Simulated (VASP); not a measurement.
# LiNbO2: the band gap, functional by functional, part 3 of 3

Aim: the gap of LiNbO2 on one structure at many levels of theory. The starting structure is a computed structure from the Materials Project. The atoms were first relaxed with LDA in that cell, in a run that isn't shown, and the relaxed structure is the one below. Meshes and data sets differ where the inputs say so.

VASP 6.6.1.

Results so far: LDA 1.588 eV; PBE 1.628 eV; r2SCAN 1.813 eV; TB-mBJ 1.903 eV; LDA+U (Nb d 2 eV) 1.650 eV; r2SCAN+U (Nb d 1 eV) 1.850 eV.

## (8) Bands with LDA + spin-orbit coupling

Level of this step: LDA, spin-orbit coupling; plane waves and PAW (Nb_sv, O, Li_sv) (VASP).

Spin-orbit coupling is switched on in this step.

INCAR reads:

```
SYSTEM = LiNbO2
PREC = Accurate
ENCUT = 580
EDIFF = 1E-06
NELM = 100
ISMEAR = 0
SIGMA = 0.03
LREAL = .FALSE.
ALGO = Normal
GGA = CA
LNONCOLLINEAR = .TRUE.
MAGMOM = 0 0 0 0 0 0 0 0 0 0 0 0 0 0 0 0 0 0 0 0 0 0 0 0
NBANDS = 72
GGA_COMPAT = .FALSE.
LASPH = .TRUE.
LSORBIT = .TRUE.
LMAXMIX = 4
LORBIT = 11
LWAVE = .FALSE.
LCHARG = .FALSE.
KPAR = 8
```

POSCAR reads:

```
LiNbO2
1.0
    2.9217847386      0.0000000000      0.0000000000
   -1.4608923693      2.5303398080      0.0000000000
    0.0000000000      0.0000000000     10.4510348600
Nb O Li
2 4 2
Direct
    0.6666666667      0.3333333333      0.2500000000
    0.3333333333      0.6666666667      0.7500000000
    0.6666666667      0.3333333333      0.8745813633
    0.6666666667      0.3333333333      0.6254186367
    0.3333333333      0.6666666667      0.3745813633
    0.3333333333      0.6666666667      0.1254186367
    0.0000000000      0.0000000000      0.5000000000
    0.0000000000      0.0000000000      0.0000000000
```

KPOINTS reads:

```
Automatic mesh
0
Gamma
9 9 2
0 0 0
```

KPOINTS_OPT reads:

```
Line mode
8
Line-mode
Reciprocal
  0.00000000   0.00000000   0.00000000 GAMMA
  0.50000000   0.00000000   0.00000000 M

  0.50000000   0.00000000   0.00000000 M
  0.33333333   0.33333333   0.00000000 K

  0.33333333   0.33333333   0.00000000 K
  0.00000000   0.00000000   0.00000000 GAMMA

  0.00000000   0.00000000   0.00000000 GAMMA
  0.00000000   0.00000000   0.50000000 A

  0.00000000   0.00000000   0.50000000 A
  0.50000000   0.00000000   0.50000000 L

  0.50000000   0.00000000   0.50000000 L
  0.33333333   0.33333333   0.50000000 H

  0.33333333   0.33333333   0.50000000 H
  0.00000000   0.00000000   0.50000000 A

  0.50000000   0.00000000   0.50000000 L
  0.50000000   0.00000000   0.00000000 M

  0.33333333   0.33333333   0.00000000 K
  0.33333333   0.33333333   0.50000000 H
```

Potentials, in the order of the species: Nb_sv, O and Li_sv (LDA family, release 64).

Command:

```bash
$ mpirun -np 8 vasp_ncl
```

Log:

```text
[... set-up lines as in an earlier step ...]
 entering main loop
       N       E                     dE             d eps       ncg     rms          rms(c)
DAV:   1     0.766028928344E+03    0.76603E+03   -0.30393E+04  3456   0.181E+03
DAV:   2     0.548441616584E+01   -0.76054E+03   -0.72778E+03  4224   0.703E+02
DAV:   3    -0.731083170821E+02   -0.78593E+02   -0.77344E+02  5696   0.202E+02
DAV:   4    -0.784728417129E+02   -0.53645E+01   -0.53297E+01  6408   0.463E+01
[...]
DAV:  12    -0.700774635770E+02   -0.23559E-05   -0.20817E-04  5616   0.142E-01    0.306E-02
DAV:  13    -0.700774540787E+02    0.94983E-05   -0.38159E-05  5656   0.524E-02    0.687E-03
DAV:  14    -0.700774543604E+02   -0.28175E-06   -0.43598E-06  4704   0.151E-02
   1 F= -.70077454E+02 E0= -.70077454E+02  d E =-.427600E-34  mag=     0.0000    -0.0000     0.0000
 Start KPOINTS_OPT (optional k-point list driver)
k-point batch [1-24\72]
       N       E                     dE             ncg
DAV:   1     0.643215057154E+04   -0.32483E+05     3456
DAV:   2    -0.120041264655E+05   -0.18436E+05     3960
DAV:   3    -0.139929966997E+05   -0.19889E+04     5688
DAV:   4    -0.141584172910E+05   -0.16542E+03     6328
[...]
DAV:  13    -0.141715840373E+05   -0.94073E-05     3000
DAV:  14    -0.141715840398E+05   -0.25138E-05     2904
DAV:  15    -0.141715840405E+05   -0.71133E-06     2680
[...]
k-point batch [49-72\72]
       N       E                     dE             ncg
DAV:   1     0.573023765808E+04   -0.45479E+05     3456
DAV:   2    -0.120859447913E+05   -0.17816E+05     3856
DAV:   3    -0.140756158472E+05   -0.19897E+04     5672
DAV:   4    -0.142334368751E+05   -0.15782E+03     6152
[...]
DAV:  12    -0.142467458773E+05   -0.90920E-05     2936
DAV:  13    -0.142467458797E+05   -0.23914E-05     2920
DAV:  14    -0.142467458803E+05   -0.67139E-06     2752
```

The job ended after 3.1 min (8 MPI ranks of Intel Xeon Platinum 8175M at 2.50GHz (Skylake/Cascade Lake), shared host; peak memory 5 GiB).

OUTCAR, selected parts (step 8):

```text
  Total       -5.0816983     -5.0816983     -3.2705428     -0.0000000     -0.0000000      0.0000000
  in kB     -105.3739116   -105.3739116    -67.8178566     -0.0000000     -0.0000000      0.0000000
  external PRESSURE =     -92.8552266 kB  Pullay stress =       0.0000000 kB

 POSITION                                       TOTAL-FORCE (eV/Angst)
 -----------------------------------------------------------------------------------
      1.46089      0.84345      2.61276        -0.000000      0.000000      0.000000
     -0.00000      1.68689      7.83828         0.000000     -0.000000      0.000000
      1.46089      0.84345      9.14028        -0.000000      0.000000      0.003721
      1.46089      0.84345      6.53627        -0.000000      0.000000     -0.003721
     -0.00000      1.68689      3.91476         0.000000     -0.000000      0.003721
     -0.00000      1.68689      1.31075         0.000000     -0.000000     -0.003721
      0.00000      0.00000      5.22552         0.000000      0.000000      0.000000
      0.00000      0.00000      0.00000         0.000000      0.000000      0.000000
 -----------------------------------------------------------------------------------
    total drift:                                0.000000     -0.000000      0.000000

  FREE ENERGIE OF THE ION-ELECTRON SYSTEM (eV)
  ---------------------------------------------------
  free  energy   TOTEN  =       -70.0774543604 eV

  energy  without entropy=      -70.0774543604  energy(sigma->0) =      -70.07745436

 magnetization (x)
# of ion       s       p       d       tot
------------------------------------------
    1        0.000   0.000   0.000   0.000
    2        0.000   0.000  -0.000  -0.000
    3        0.000   0.000   0.000   0.000
    4       -0.000   0.000   0.000  -0.000
    5       -0.000   0.000   0.000  -0.000
    6        0.000   0.000   0.000   0.000
    7        0.000   0.000   0.000   0.000
    8       -0.000   0.000   0.000  -0.000
--------------------------------------------------
tot         -0.000   0.000  -0.000   0.000

 magnetization (y)
# of ion       s       p       d       tot
------------------------------------------
    1        0.000   0.000  -0.000   0.000
    2        0.000   0.000  -0.000   0.000
    3        0.000   0.000   0.000   0.000
    4        0.000   0.000   0.000   0.000
    5        0.000   0.000   0.000   0.000
    6       -0.000   0.000   0.000  -0.000
    7        0.000   0.000   0.000   0.000
    8       -0.000  -0.000   0.000  -0.000
--------------------------------------------------
tot         -0.000   0.000  -0.000  -0.000

 magnetization (z)
# of ion       s       p       d       tot
------------------------------------------
    1        0.000   0.000   0.000   0.000
    2        0.000   0.000   0.000   0.000
    3        0.000   0.000   0.000   0.000
    4        0.000   0.000   0.000   0.000
    5        0.000   0.000   0.000   0.000
    6        0.000   0.000   0.000   0.000
    7        0.000   0.000   0.000   0.000
    8       -0.000  -0.000   0.000  -0.000
--------------------------------------------------
tot         -0.000  -0.000   0.000  -0.000

[... 1 part as in an earlier step ...]

[... 2 further parts left out ...]
[key lines of the parts left out:]
E-fermi :   9.0743
```

LDA + spin-orbit coupling gives a direct gap of 1.533 eV. The least gap is -0.054 eV from that of LDA.

## (9) Bands with r2SCAN + spin-orbit coupling

INCAR, as its differences from that of step 8:

```diff
@@ -9,3 +9,4 @@
 ALGO = Normal
-GGA = CA
+METAGGA = R2SCAN
+LASPH = .TRUE.
 LNONCOLLINEAR = .TRUE.
@@ -14,3 +15,2 @@
 GGA_COMPAT = .FALSE.
-LASPH = .TRUE.
 LSORBIT = .TRUE.
```

POSCAR is that of step 8.

KPOINTS is that of step 8.

KPOINTS_OPT is that of step 8.

PAW data sets: Nb_sv, O and Li_sv (PBE family, release 64).

Command:

```bash
$ mpirun -np 8 vasp_ncl
```

Log:

```text
[... set-up lines as in an earlier step ...]
 entering main loop
       N       E                     dE             d eps       ncg     rms          rms(c)
DAV:   1     0.687443835195E+03    0.68744E+03   -0.31892E+04  3456   0.186E+03
DAV:   2    -0.496918737347E+02   -0.73714E+03   -0.70702E+03  4104   0.673E+02
DAV:   3    -0.122282551882E+03   -0.72591E+02   -0.71420E+02  5232   0.183E+02
DAV:   4    -0.128685803124E+03   -0.64033E+01   -0.63491E+01  6080   0.469E+01
[...]
DAV:  14    -0.996384120659E+02   -0.35651E-04   -0.30941E-05  4752   0.343E-02    0.103E-02
DAV:  15    -0.996384180573E+02   -0.59914E-05   -0.44384E-06  4088   0.139E-02    0.423E-03
DAV:  16    -0.996384182708E+02   -0.21359E-06   -0.27770E-07  2384   0.527E-03
   1 F= -.99638418E+02 E0= -.99638418E+02  d E =-.283425E-42  mag=    -0.0000    -0.0000     0.0000
 Start KPOINTS_OPT (optional k-point list driver)
k-point batch [1-24\72]
       N       E                     dE             ncg
DAV:   1     0.496184106891E+04   -0.33953E+05     3456
DAV:   2    -0.131361544248E+05   -0.18098E+05     3720
DAV:   3    -0.151120758820E+05   -0.19759E+04     5200
DAV:   4    -0.152807192001E+05   -0.16864E+03     6016
[...]
DAV:  11    -0.152916911384E+05   -0.58822E-05     3008
DAV:  12    -0.152916911395E+05   -0.10679E-05     2864
DAV:  13    -0.152916911397E+05   -0.22680E-06     2544
[...]
k-point batch [49-72\72]
       N       E                     dE             ncg
DAV:   1     0.429706303314E+04   -0.46912E+05     3456
DAV:   2    -0.132203133206E+05   -0.17517E+05     3640
DAV:   3    -0.151960551630E+05   -0.19757E+04     5192
DAV:   4    -0.153548434663E+05   -0.15879E+03     5760
[...]
DAV:  10    -0.153673063011E+05   -0.16220E-04     3176
DAV:  11    -0.153673063038E+05   -0.27602E-05     2832
DAV:  12    -0.153673063044E+05   -0.56535E-06     2688
```

It took 11 min on 8 MPI ranks; peak memory 5.8 GiB.

From OUTCAR (step 9):

```text
  Total       -1.2779541     -1.2779541      0.9879877     -0.0000000     -0.0000000      0.0000000
  in kB      -26.4996099    -26.4996099     20.4868769     -0.0000000     -0.0000000      0.0000000
  external PRESSURE =     -10.8374476 kB  Pullay stress =       0.0000000 kB

 POSITION                                       TOTAL-FORCE (eV/Angst)
 -----------------------------------------------------------------------------------
      1.46089      0.84345      2.61276        -0.000000     -0.000000     -0.000000
     -0.00000      1.68689      7.83828         0.000000      0.000000     -0.000000
      1.46089      0.84345      9.14028         0.000000     -0.000000      0.466919
      1.46089      0.84345      6.53627         0.000000     -0.000000     -0.466919
     -0.00000      1.68689      3.91476         0.000000      0.000000      0.466919
     -0.00000      1.68689      1.31075        -0.000000      0.000000     -0.466919
      0.00000      0.00000      5.22552         0.000000      0.000000     -0.000000
      0.00000      0.00000      0.00000         0.000000      0.000000     -0.000000
 -----------------------------------------------------------------------------------
    total drift:                                0.000000     -0.000000      0.000000

  FREE ENERGIE OF THE ION-ELECTRON SYSTEM (eV)
  ---------------------------------------------------
  free  energy   TOTEN  =       -99.6384182708 eV

  energy  without entropy=      -99.6384182708  energy(sigma->0) =      -99.63841827

 magnetization (x)
# of ion       s       p       d       tot
------------------------------------------
    1        0.000  -0.000  -0.000  -0.000
    2        0.000  -0.000  -0.000  -0.000
    3       -0.000   0.000   0.000  -0.000
    4       -0.000   0.000   0.000  -0.000
    5        0.000   0.000   0.000   0.000
    6       -0.000   0.000   0.000  -0.000
    7        0.000  -0.000   0.000   0.000
    8       -0.000   0.000   0.000  -0.000
--------------------------------------------------
tot         -0.000  -0.000  -0.000  -0.000

 magnetization (y)
# of ion       s       p       d       tot
------------------------------------------
    1       -0.000   0.000   0.000  -0.000
    2        0.000  -0.000  -0.000  -0.000
    3        0.000   0.000   0.000   0.000
    4        0.000   0.000   0.000   0.000
    5       -0.000   0.000   0.000  -0.000
    6        0.000   0.000   0.000   0.000
    7        0.000   0.000   0.000   0.000
    8        0.000   0.000   0.000   0.000
--------------------------------------------------
tot         -0.000   0.000  -0.000  -0.000

 magnetization (z)
# of ion       s       p       d       tot
------------------------------------------
    1        0.000   0.000   0.000   0.000
    2        0.000   0.000   0.000   0.000
    3        0.000   0.000   0.000   0.000
    4        0.000   0.000   0.000   0.000
    5        0.000   0.000   0.000   0.000
    6        0.000   0.000   0.000   0.000
    7        0.000   0.000   0.000   0.000
    8       -0.000   0.000   0.000  -0.000
--------------------------------------------------
tot          0.000   0.000   0.000   0.000

[... 2 parts as in an earlier step ...]

[... 1 further part left out ...]
[key lines of the parts left out:]
E-fermi :   9.1461
```

r2SCAN + spin-orbit coupling gives a direct gap of 1.757 eV. The least gap is -0.056 eV from that of r2SCAN.

## (10) Bands with TB-mBJ + spin-orbit coupling

INCAR, as its differences from that of step 9:

```diff
@@ -4,3 +4,3 @@
 EDIFF = 1E-06
-NELM = 100
+NELM = 150
 ISMEAR = 0
@@ -9,3 +9,3 @@
 ALGO = Normal
-METAGGA = R2SCAN
+METAGGA = MBJ
 LASPH = .TRUE.
```

POSCAR is that of step 9.

KPOINTS is that of step 9.

KPOINTS_OPT is that of step 9.

Command:

```bash
$ mpirun -np 8 vasp_ncl
```

Log:

```text
[... set-up lines as in an earlier step ...]
 entering main loop
       N       E                     dE             d eps       ncg     rms          rms(c)
DAV:   1     0.116043576851E+04    0.11604E+04   -0.31172E+04  3456   0.181E+03
DAV:   2     0.446361707145E+03   -0.71407E+03   -0.68389E+03  3984   0.654E+02
DAV:   3     0.371645514756E+03   -0.74716E+02   -0.73315E+02  5256   0.178E+02
DAV:   4     0.365264168961E+03   -0.63813E+01   -0.63366E+01  6024   0.462E+01
[...]
DAV:  63     0.374172640835E+03    0.18661E-05   -0.41066E-12  1776   0.458E-05    0.111E-05
DAV:  64     0.374172644158E+03    0.33235E-05   -0.40312E-11  1776   0.416E-05    0.173E-05
DAV:  65     0.374172644818E+03    0.66024E-06   -0.19699E-11  1776   0.386E-05
   1 F= 0.37417264E+03 E0= 0.37417264E+03  d E =-.375046E-36  mag=    -0.0000     0.0000     0.0000
 Start KPOINTS_OPT (optional k-point list driver)
k-point batch [1-24\72]
       N       E                     dE             ncg
DAV:   1     0.621784800743E+04   -0.32697E+05     3456
DAV:   2    -0.118603712039E+05   -0.18078E+05     3928
DAV:   3    -0.136838982994E+05   -0.18235E+04     5240
DAV:   4    -0.138515307092E+05   -0.16763E+03     6016
[...]
DAV:  10    -0.138662242672E+05   -0.11348E-04     3216
DAV:  11    -0.138662242688E+05   -0.16383E-05     2872
DAV:  12    -0.138662242691E+05   -0.29554E-06     2504
[...]
k-point batch [49-72\72]
       N       E                     dE             ncg
DAV:   1     0.557039911948E+04   -0.45638E+05     3456
DAV:   2    -0.119748263114E+05   -0.17545E+05     3880
DAV:   3    -0.137603799665E+05   -0.17856E+04     5208
DAV:   4    -0.139171113277E+05   -0.15673E+03     5792
[...]
DAV:   9    -0.139325081126E+05   -0.60562E-04     4992
DAV:  10    -0.139325081175E+05   -0.49021E-05     3168
DAV:  11    -0.139325081183E+05   -0.73694E-06     2616
```

It took 8.7 min on 8 MPI ranks; peak memory 5.9 GiB.

OUTCAR, selected parts (step 10):

```text
  Total      -65.9629636    -65.9629636    -59.4190367     -0.0000000     -0.0000000      0.0000000
  in kB    -1367.8056118  -1367.8056117  -1232.1109821     -0.0000000     -0.0000000      0.0000000
  external PRESSURE =   -1322.5740685 kB  Pullay stress =       0.0000000 kB

 POSITION                                       TOTAL-FORCE (eV/Angst)
 -----------------------------------------------------------------------------------
      1.46089      0.84345      2.61276        -0.000000      0.000000      0.000000
     -0.00000      1.68689      7.83828         0.000000     -0.000000      0.000000
      1.46089      0.84345      9.14028        -0.000000      0.000000      2.015574
      1.46089      0.84345      6.53627        -0.000000     -0.000000     -2.015574
     -0.00000      1.68689      3.91476         0.000000     -0.000000      2.015574
     -0.00000      1.68689      1.31075        -0.000000     -0.000000     -2.015574
      0.00000      0.00000      5.22552        -0.000000      0.000000      0.000000
      0.00000      0.00000      0.00000        -0.000000      0.000000      0.000000
 -----------------------------------------------------------------------------------
    total drift:                                0.000000     -0.000000      0.000000

  FREE ENERGIE OF THE ION-ELECTRON SYSTEM (eV)
  ---------------------------------------------------
  free  energy   TOTEN  =       374.1726448185 eV

  energy  without entropy=      374.1726448185  energy(sigma->0) =      374.17264482

 magnetization (x)
# of ion       s       p       d       tot
------------------------------------------
    1       -0.000   0.000   0.000  -0.000
    2       -0.000  -0.000  -0.000  -0.000
    3       -0.000  -0.000   0.000  -0.000
    4        0.000  -0.000   0.000  -0.000
    5        0.000   0.000   0.000   0.000
    6       -0.000  -0.000   0.000  -0.000
    7        0.000   0.000   0.000   0.000
    8        0.000   0.000   0.000   0.000
--------------------------------------------------
tot         -0.000  -0.000  -0.000  -0.000

 magnetization (y)
# of ion       s       p       d       tot
------------------------------------------
    1       -0.000  -0.000   0.000   0.000
    2        0.000  -0.000  -0.000  -0.000
    3       -0.000   0.000   0.000  -0.000
    4       -0.000   0.000   0.000  -0.000
    5        0.000   0.000   0.000   0.000
    6        0.000   0.000   0.000   0.000
    7        0.000   0.000   0.000   0.000
    8        0.000  -0.000   0.000   0.000
--------------------------------------------------
tot         -0.000  -0.000   0.000  -0.000

 magnetization (z)
# of ion       s       p       d       tot
------------------------------------------
    1        0.000   0.000   0.000   0.000
    2        0.000   0.000   0.000   0.000
    3        0.000   0.000   0.000   0.000
    4        0.000   0.000   0.000   0.000
    5        0.000   0.000   0.000   0.000
    6        0.000   0.000   0.000   0.000
    7        0.000  -0.000   0.000   0.000
    8        0.000  -0.000   0.000   0.000
--------------------------------------------------
tot          0.000  -0.000   0.000   0.000

[... 2 parts as in an earlier step ...]

[... 1 further part left out ...]
[key lines of the parts left out:]
E-fermi :   9.8551
```

TB-mBJ + spin-orbit coupling gives a direct gap of 1.846 eV. The least gap is -0.058 eV from that of TB-mBJ.

## (11) All runs side by side

| level | gap (eV) | least direct gap (eV) | mesh | core minutes |
| --- | --- | --- | --- | --- |
| LDA | 1.588 | 1.588 | 9×9×2 | 5.6 |
| PBE | 1.628 | 1.629 | 9×9×2 | 5.47 |
| r2SCAN | 1.813 | 1.813 | 9×9×2 | 15.6 |
| TB-mBJ | 1.903 | 1.903 | 9×9×2 | 16.1 |
| LDA+U (Nb d 2 eV) | 1.65 | 1.65 | 9×9×2 | 5.33 |
| r2SCAN+U (Nb d 1 eV) | 1.85 | 1.85 | 9×9×2 | 15.7 |
| LDA + spin-orbit coupling | 1.533 | 1.534 | 9×9×2 | 25.2 |
| r2SCAN + spin-orbit coupling | 1.757 | 1.757 | 9×9×2 | 86.4 |
| TB-mBJ + spin-orbit coupling | 1.846 | 1.846 | 9×9×2 | 69.2 |

Core minutes are wall time times ranks of the run shown, on a shared host.

## (12) Results

```json
{"gap, LDA": "1.588 eV", "gap, PBE": "1.628 eV", "gap, r2SCAN": "1.813 eV", "gap, TB-mBJ": "1.903 eV", "gap, LDA+U (Nb d 2 eV)": "1.650 eV", "gap, r2SCAN+U (Nb d 1 eV)": "1.850 eV", "gap, LDA + spin-orbit coupling": "1.533 eV", "gap, r2SCAN + spin-orbit coupling": "1.757 eV", "gap, TB-mBJ + spin-orbit coupling": "1.846 eV"}
```

What this shows: Without spin-orbit coupling the gap of LiNbO2 runs from 1.588 eV (LDA) to 1.903 eV (TB-mBJ). Spin-orbit coupling changes the LDA gap by -0.054 eV. Spin-orbit coupling changes the r2SCAN gap by -0.056 eV. Spin-orbit coupling changes the TB-mBJ gap by -0.058 eV. These are gaps between Kohn-Sham or generalised Kohn-Sham levels of a static lattice, without excitons or temperature. Further runs on this material are not shown.

[Lines on the potential files, build, host, timing and source positions are cut from VASP's logs without a mark.]

[Logs are printed without paths, hosts, clocks, repeated set-up lines and the standing remarks that a program may print on its own settings, such as how far it seeks lower states.]

[Hosts, paths, dates, database ids (printed as entryN), source tags and the programs' standing remarks are cut or masked in the printed files.]
